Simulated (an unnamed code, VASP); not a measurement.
# TaC (Tantalcarbide) in two plane-wave programs, part 2 of 2

One calculation is typed for both programs; each brings its own data sets and cutoff. How far apart do they land? The cell is taken from a series of VASP runs on this material, whose earlier steps may have relaxed, scaled or displaced it; both programs get it as it stands.

VASP 6.6.1 and the unnamed code.

So far: The starting structure; VASP: relaxation of cell and atoms, PBEsol, spin-orbit coupling.

## Step 3: unnamed code: relaxation of cell and atoms, PBEsol, spin-orbit coupling

Level of this step: the unnamed code beside VASP: Kohn-Sham DFT, plane waves, PBEsol, spin-orbit coupling (unnamed code).

The unnamed code runs on its fully relativistic PAW (standard-fr) files.

The same cell, functional, mesh and smearing now go to the unnamed code, which takes its cutoff from its data sets.

The input, input.yaml:

```yaml
crystal:
  lattice:
    - [0.0, 2.2224931911, 2.2224931911]
    - [2.2224931911, 0.0, 2.2224931911]
    - [2.2224931911, 2.2224931911, 0.0]
  atoms:
    - { symbol: Ta, position: [0.0, 0.0, 0.0] }
    - { symbol: C, position: [0.5, 0.5, 0.5] }
hamiltonian:
  xc: pbesol
  pseudopotentials: { kind: paw_fr }
magnetization:
  noncollinear: true
  spin_orbit: true
kpoints:
  mp_grid: { grid: [14, 14, 14] }
scf:
  occupations: { method: methfessel_paxton, width: 0.15 }
relax:
  f_tol: 0.01
  max_steps: 60
  cell: { stress_tol: 0.05 }
output:
  forces: true
  stress: true
```

The run is started by

```
$ dft run input.yaml --threads 4 --pin off --max-ram 9216MiB --backend cpu --events-out ev --progress --plain --runs-dir out
```

Numbers of over 12 decimals in the logs are rounded to 6 here.

What it wrote:

```text
Engine: dft, aarch64-unknown-linux-gnu
Pseudopotentials: kind: paw_fr
Pseudopotential: Ta, paw_fr, valence charge 13, recommended cutoff 420 eV (normal), Ta.paw#standard-fr
Pseudopotential: C, paw_fr, valence charge 4, recommended cutoff 420 eV (normal), C.paw#standard-fr
Functional definition: PBEsol
  exchange = pbesol_x
  correlation = pbesol_c
non-collinear run that drives no moment, with spin-orbit: no starting moment large enough to seed its density (crystal.atoms[].spin), no starting occupations that ask for one, no magnetisation constraint and no magnetic field, so the semilocal B_xc is pinned to zero
Crystal: 2 atoms, lattice volume = 21.956 Å³
Basis set: ecut = 420 eV, 411 PW (Γ), exchange–correlation on 48×48×48 points (8 copies of the dense FFT grid, shifted against one another)
Bands: 26, of which v1, the nominal top of the filled ones, is band 17 counted from 1 (16 counted from 0)
Symmetry: 48 space group operations + 48 with time reversal
Magnetic group: BNS 225.117 (UNI 1619), of the structure as read, at distance tolerance 2.8e-5 Å
k-points: 104 of 2744
Projection manifold: j_resolved (fully-relativistic pseudo-atomic orbitals)
Non-local potential: Ta, projectors of the file, l = 0: 3, l = 1: 4, l = 2: 4, l = 3: 2
Non-local potential: C, projectors of the file, l = 0: 2, l = 1: 4, l = 2: 2
PAW form: soft (Blöchl's): semilocal exchange-correlation on the pseudo side does not see the compensation charge
PAW frozen core: Ta, regenerated for the run's functional, and the local potential with it (the file was generated under x = pbe(κ = 0.804, μ = 0.219515), c = pbe(β = 0.066725))
PAW frozen core: C, regenerated for the run's functional, and the local potential with it (the file was generated under x = pbe(κ = 0.804, μ = 0.219515), c = pbe(β = 0.066725))
PAW one-centre angular grid: Ta, 590 points (default); XC on 64 Gauss nodes
PAW one-centre angular grid: C, 110 points (default); XC on 64 Gauss nodes
Initial density: superposition of atomic densities (chi_scale 0.1, normalization cell, long waves kept (reshape's long-wave potential 0.00 eV rms))
Initial wavefunctions: pseudopotential atomic-orbital guess
Functional: x = pbesol(κ = 0.804, μ = 0.123457), c = pbesol(β = 0.046)
SCF iter   1: F=—  HF=-10077.410650 eV  |F-HF|=—  |Δ(HF+E_count)|=         —  Δρ=1.04e-1  dr2=3.23e0  dr2_m=0.00e0 (ungated)  ethr=3.10e-3  |M|=0.00e0 ∫|m|=0.00e0 μB  |m|>n=0.0e0 m-floor=0.0e0 τ_xc=0.0e0  β_m=0.30  ⟨swp⟩=5.4  Hψ=6567  notcnv=0
preconditioner: auto → none  [metal: Δε(μ)=0.059 eV  Ē_g=11.092 eV  σ=0.150 eV  W_gap=0.33  n_scr=8 (ndim 8)  ℏωp=23.8 eV  f_vac=0.000  D(μ)=0.85/eV (n_scr^D=8)  sad-step TF]
SCF iter   2: F=—  HF=-10076.858025 eV  |F-HF|=—  |Δ(HF+E_count)|=   5.53e-1  S|Δr|=    0.00e0  Δρ=5.90e-2  dr2=1.01e0  dr2_m=0.00e0 (ungated)  ethr=3.10e-3  |M|=0.00e0 ∫|m|=0.00e0 μB  |m|>n=0.0e0 m-floor=0.0e0 τ_xc=0.0e0  β_m=0.49  ⟨swp⟩=2.5  Hψ=2394  notcnv=0  defer=268
SCF iter   3: F=—  HF=-10076.632863 eV  |F-HF|=—  |Δ(HF+E_count)|=   2.25e-1  S|Δr|=    0.00e0  Δρ=1.18e-2  dr2=1.23e-2  dr2_m=0.00e0 (ungated)  ethr=3.10e-3  |M|=0.00e0 ∫|m|=0.00e0 μB  |m|>n=0.0e0 m-floor=0.0e0 τ_xc=0.0e0  β_m=0.67  ⟨swp⟩=2.0  Hψ=2020  notcnv=0  defer=268
SCF iter   4: F=—  HF=-10076.636293 eV  |F-HF|=—  |Δ(HF+E_count)|=   3.43e-3  S|Δr|=    0.00e0  Δρ=2.46e-3  dr2=1.71e-3  dr2_m=0.00e0 (ungated)  ethr=7.21e-5  |M|=0.00e0 ∫|m|=0.00e0 μB  |m|>n=0.0e0 m-floor=0.0e0 τ_xc=0.0e0  β_m=0.63  ⟨swp⟩=2.2  Hψ=2171  notcnv=0  defer=266
SCF iter   5: F=—  HF=-10076.635926 eV  |F-HF|=—  |Δ(HF+E_count)|=   3.66e-4  S|Δr|=    0.00e0  Δρ=1.70e-4  dr2=4.63e-6  dr2_m=0.00e0 (ungated)  ethr=1.00e-5  |M|=0.00e0 ∫|m|=0.00e0 μB  |m|>n=0.0e0 m-floor=0.0e0 τ_xc=0.0e0  β_m=0.82  ⟨swp⟩=2.1  Hψ=1674  notcnv=0  defer=266
SCF iter   6: F=—  HF=-10076.635929 eV  |F-HF|=—  |Δ(HF+E_count)|=   3.13e-6  S|Δr|=    0.00e0  Δρ=2.57e-5  dr2=6.41e-8  dr2_m=0.00e0 (ungated)  ethr=5.88e-10  |M|=0.00e0 ∫|m|=0.00e0 μB  |m|>n=0.0e0 m-floor=0.0e0 τ_xc=0.0e0  β_m=0.87  ⟨swp⟩=3.5  Hψ=5546  notcnv=0
SCF iter   7: F=-10076.635929 eV  HF=-10076.635929 eV  |F-HF|=3.11e-9  |Δ(HF+E_count)|=   3.65e-8  S|Δr|=    0.00e0  Δρ=3.36e-6  dr2=3.31e-9  dr2_m=0.00e0 (ungated)  ethr=3.77e-10  |M|=0.00e0 ∫|m|=0.00e0 μB  |m|>n=0.0e0 m-floor=0.0e0 τ_xc=0.0e0  ⟨swp⟩=2.1  Hψ=4497  notcnv=0
SCF 1 converged in 7 iterations: F = -10076.635929 eV  dr2 = 3.31e-9
  greatest PAW one-centre occupation: 1.000 electrons in one spin orbital (limit 2), on the Ta atom at site 0 (counted from 0), in its partial waves of l = 0
relax step   1: F+E_penalty+E_count = -10076.63592943 eV  Δ(F+E_penalty+E_count) = +0.000e0 eV  max|allowed force component| = 9.499e-30 eV/Å  Δτ_max = 0.0000 Å  P = -1.613 GPa  Ω = 21.956 Å³  (7 SCF iters, dr2 threshold 1.00e-7 eV, accepted)
[...]
relax step   2: F+E_penalty+E_count = -10076.63658396 eV  Δ(F+E_penalty+E_count) = -6.545e-4 eV  max|allowed force component| = 1.446e-29 eV/Å  Δτ_max = 0.0000 Å  P = +0.944 GPa  Ω = 21.794 Å³  energy of the carried Pulay correction = +3.063e-4 eV  (4 SCF iters, dr2 threshold 2.00e-7 eV, accepted)
[...]
relax step   3: F+E_penalty+E_count = -10076.63664370 eV  Δ(F+E_penalty+E_count) = -5.974e-5 eV  max|allowed force component| = 4.372e-30 eV/Å  Δτ_max = 0.0000 Å  P = -0.011 GPa  Ω = 21.853 Å³  energy of the carried Pulay correction = +1.934e-4 eV  (4 SCF iters, dr2 threshold 2.00e-7 eV, accepted)
[...]
relax step   4: F+E_penalty+E_count = -10076.63645569 eV  Δ(F+E_penalty+E_count) = +1.880e-4 eV  max|allowed force component| = 5.358e-30 eV/Å  Δτ_max = 0.0000 Å  P = -0.020 GPa  Ω = 21.853 Å³  stress off target by 2.05e-2 GPa  SCF on the basis re-selected at this cell (its energy is not comparable with the rows above)  (5 SCF iters)
basis re-selected at this cell: Δ(F+E_penalty+E_count) = +1.880e-4 eV, ΔP = -0.010 GPa vs the last step (what re-selecting the basis moved, of the pressure what is left beyond the Pulay correction that the steps carried, after the strain that the cell walked since its last selection, with what the two solves' SCF thresholds leave and, on support functions, any second-order correction that the steps lacked; it is no m [...]
SCF converged after 5 iterations
Stability not checked: this state was not tested for a lower state beside it, because cold or Methfessel-Paxton smearing, or corrected tetrahedra, fill the levels in a way that the test cannot read (fill_not_monotonic; see scf.lower_state_search)
Magnetization: |M| = 0.0000 μB,  M = (+0.0000, +0.0000, +0.0000) μB
Absolute magnetization: 0.0000 μB (∫|m|)
  site 0: m = (+0.0000, +0.0000, +0.0000) μB, |m| = 0.0000 μB  (R = 0.92 Å)
  site 1: m = (+0.0000, +0.0000, +0.0000) μB, |m| = 0.0000 μB  (R = 0.92 Å)
Free energy (F): -10076.636456 eV
Harris-Foulkes:  -10076.636456 eV  (|F-HF|=3.64e-12)
Internal energy: -10076.635579 eV  (E = F + TS)
E sigma→0 (E₀):  -10076.636237 eV
Entropy (-TS):   -0.000877 eV (-0.438 meV/atom)
Fermi energy:    20.193605 eV
--- Per-component energies (eV) ---
  E_band       = -64.793736
  E_kinetic    = 457.358701
  E_local      = -547.906560  (includes V_loc(G=0)·N_el)
  E_nonlocal   = 40.515852
  E_hartree    = 186.259924
  E_xc         = -266.203806
  E_vxc        = -265.316519  (∫ρ·V_xc dr)
  E_paw        = -8387.015676  (= ΣΔE_a)
  E_vpaw       = -121.965125  (= ΣTr[D̂ρ^β])
  E_aug_tail   = 0.000127  (compensation charges beyond the density's cutoff)
  E_ewald      = -1559.883614
  E_core_change = 0.239473  (= ΣΔE_core)
  E_smearing   = -0.000877  (= −TS)
  E_closure    = 0.000000  (closes the sum)
  Σ components = -10076.636456   (vs F -10076.636456, Δ=0.00e0)
--- Forces (eV/Å), atoms counted from 1 ---
  atom   1  Ta    -0.00000000     0.00000000     0.00000000
  atom   2  C      0.00000000    -0.00000000    -0.00000000
  max |Σ_I F_I| component: 7.23e-30 eV/Å
--- Stress (GPa, compression-positive) ---
       -0.020474      -0.000000      -0.000000
       -0.000000      -0.020474      -0.000000
        0.000000      -0.000000      -0.020474
  P = ⅓ Tr σ = -0.0205 GPa (-0.205 kbar)
--- Relaxed structure (3 steps of the walk, 3 accepted, 1 SCFs on fresh bases) ---
  F+E_penalty+E_count = -10076.63645569 eV   max|allowed force component| = 5.358e-30 eV/Å   (the final SCF, on the basis selected at the relaxed cell)
  cell:  # Å, volume = 21.8534 Å³
    - [0, 2.219030, 2.219030]
    - [2.219030, 0, 2.219030]
    - [2.219030, 2.219030, 0]
  atoms:
    - { symbol: Ta, position: [0, 0, 0] }
    - { symbol: C, position: [0.5, 0.5, 0.5] }
```

The job ended after 7.3 s (4 threads of Arm Neoverse V1, shared host; peak memory 0.47 GiB; 27 s of CPU time).

## Step 4: Side by side

Known differences besides the potentials themselves: spin-orbit coupling enters by fully relativistic files in the unnamed code and inside the spheres in VASP; both relaxations stop at a tolerance, which leaves soft axes loose, and VASP keeps its plane-wave basis; the data sets hold 17 valence electrons in the unnamed code (fully relativistic PAW (standard-fr) files) and 15 in VASP; the cutoff is 420 eV in the unnamed code and 520 eV in VASP; the unnamed code makes its cores anew for this functional, VASP keeps those of its PBE data sets; the unnamed code adds a Pulay correction to the stress that steers its cell, VASP none. Total energies have different zeros and are not compared.

The two programs side by side:

| quantity | unnamed code | VASP | difference |
| --- | --- | --- | --- |
| volume (Å³) | 21.85 | 21.96 | -0.47 % |
| edge a after relaxation, in the typed setting (Å) | 3.138 | 3.143 | -0.16 % |

The walks stopped with -0.02 GPa left in the unnamed code and -0.03 GPa in VASP; each walk ends within a tolerance, so the volume difference is uncertain by about these residues over the bulk modulus, most in soft cells.

## Step 5: Summary of results

| Item | Value |
| --- | --- |
| difference in volume (relaxation of cell and atoms, PBEsol, spin-orbit coupling) | -0.47 % |

What this shows: The difference in volume is -0.47 % (relaxation of cell and atoms, PBEsol, spin-orbit coupling), within the 1.2 % picked in this series as the mark of a large difference, as far as the stopping tolerances let one tell. How closely two codes agree says nothing of how well the functional describes the real material.

[Lines on the potential files, build, host, timing and source positions are cut from VASP's logs without a mark.]

[Logs are printed without paths, hosts, clocks, repeated set-up lines and the standing remarks that a program may print on its own settings, such as how far it seeks lower states.]

[Hosts, paths, dates, database ids (printed as entryN), source tags and the programs' standing remarks are cut or masked in the printed files.]
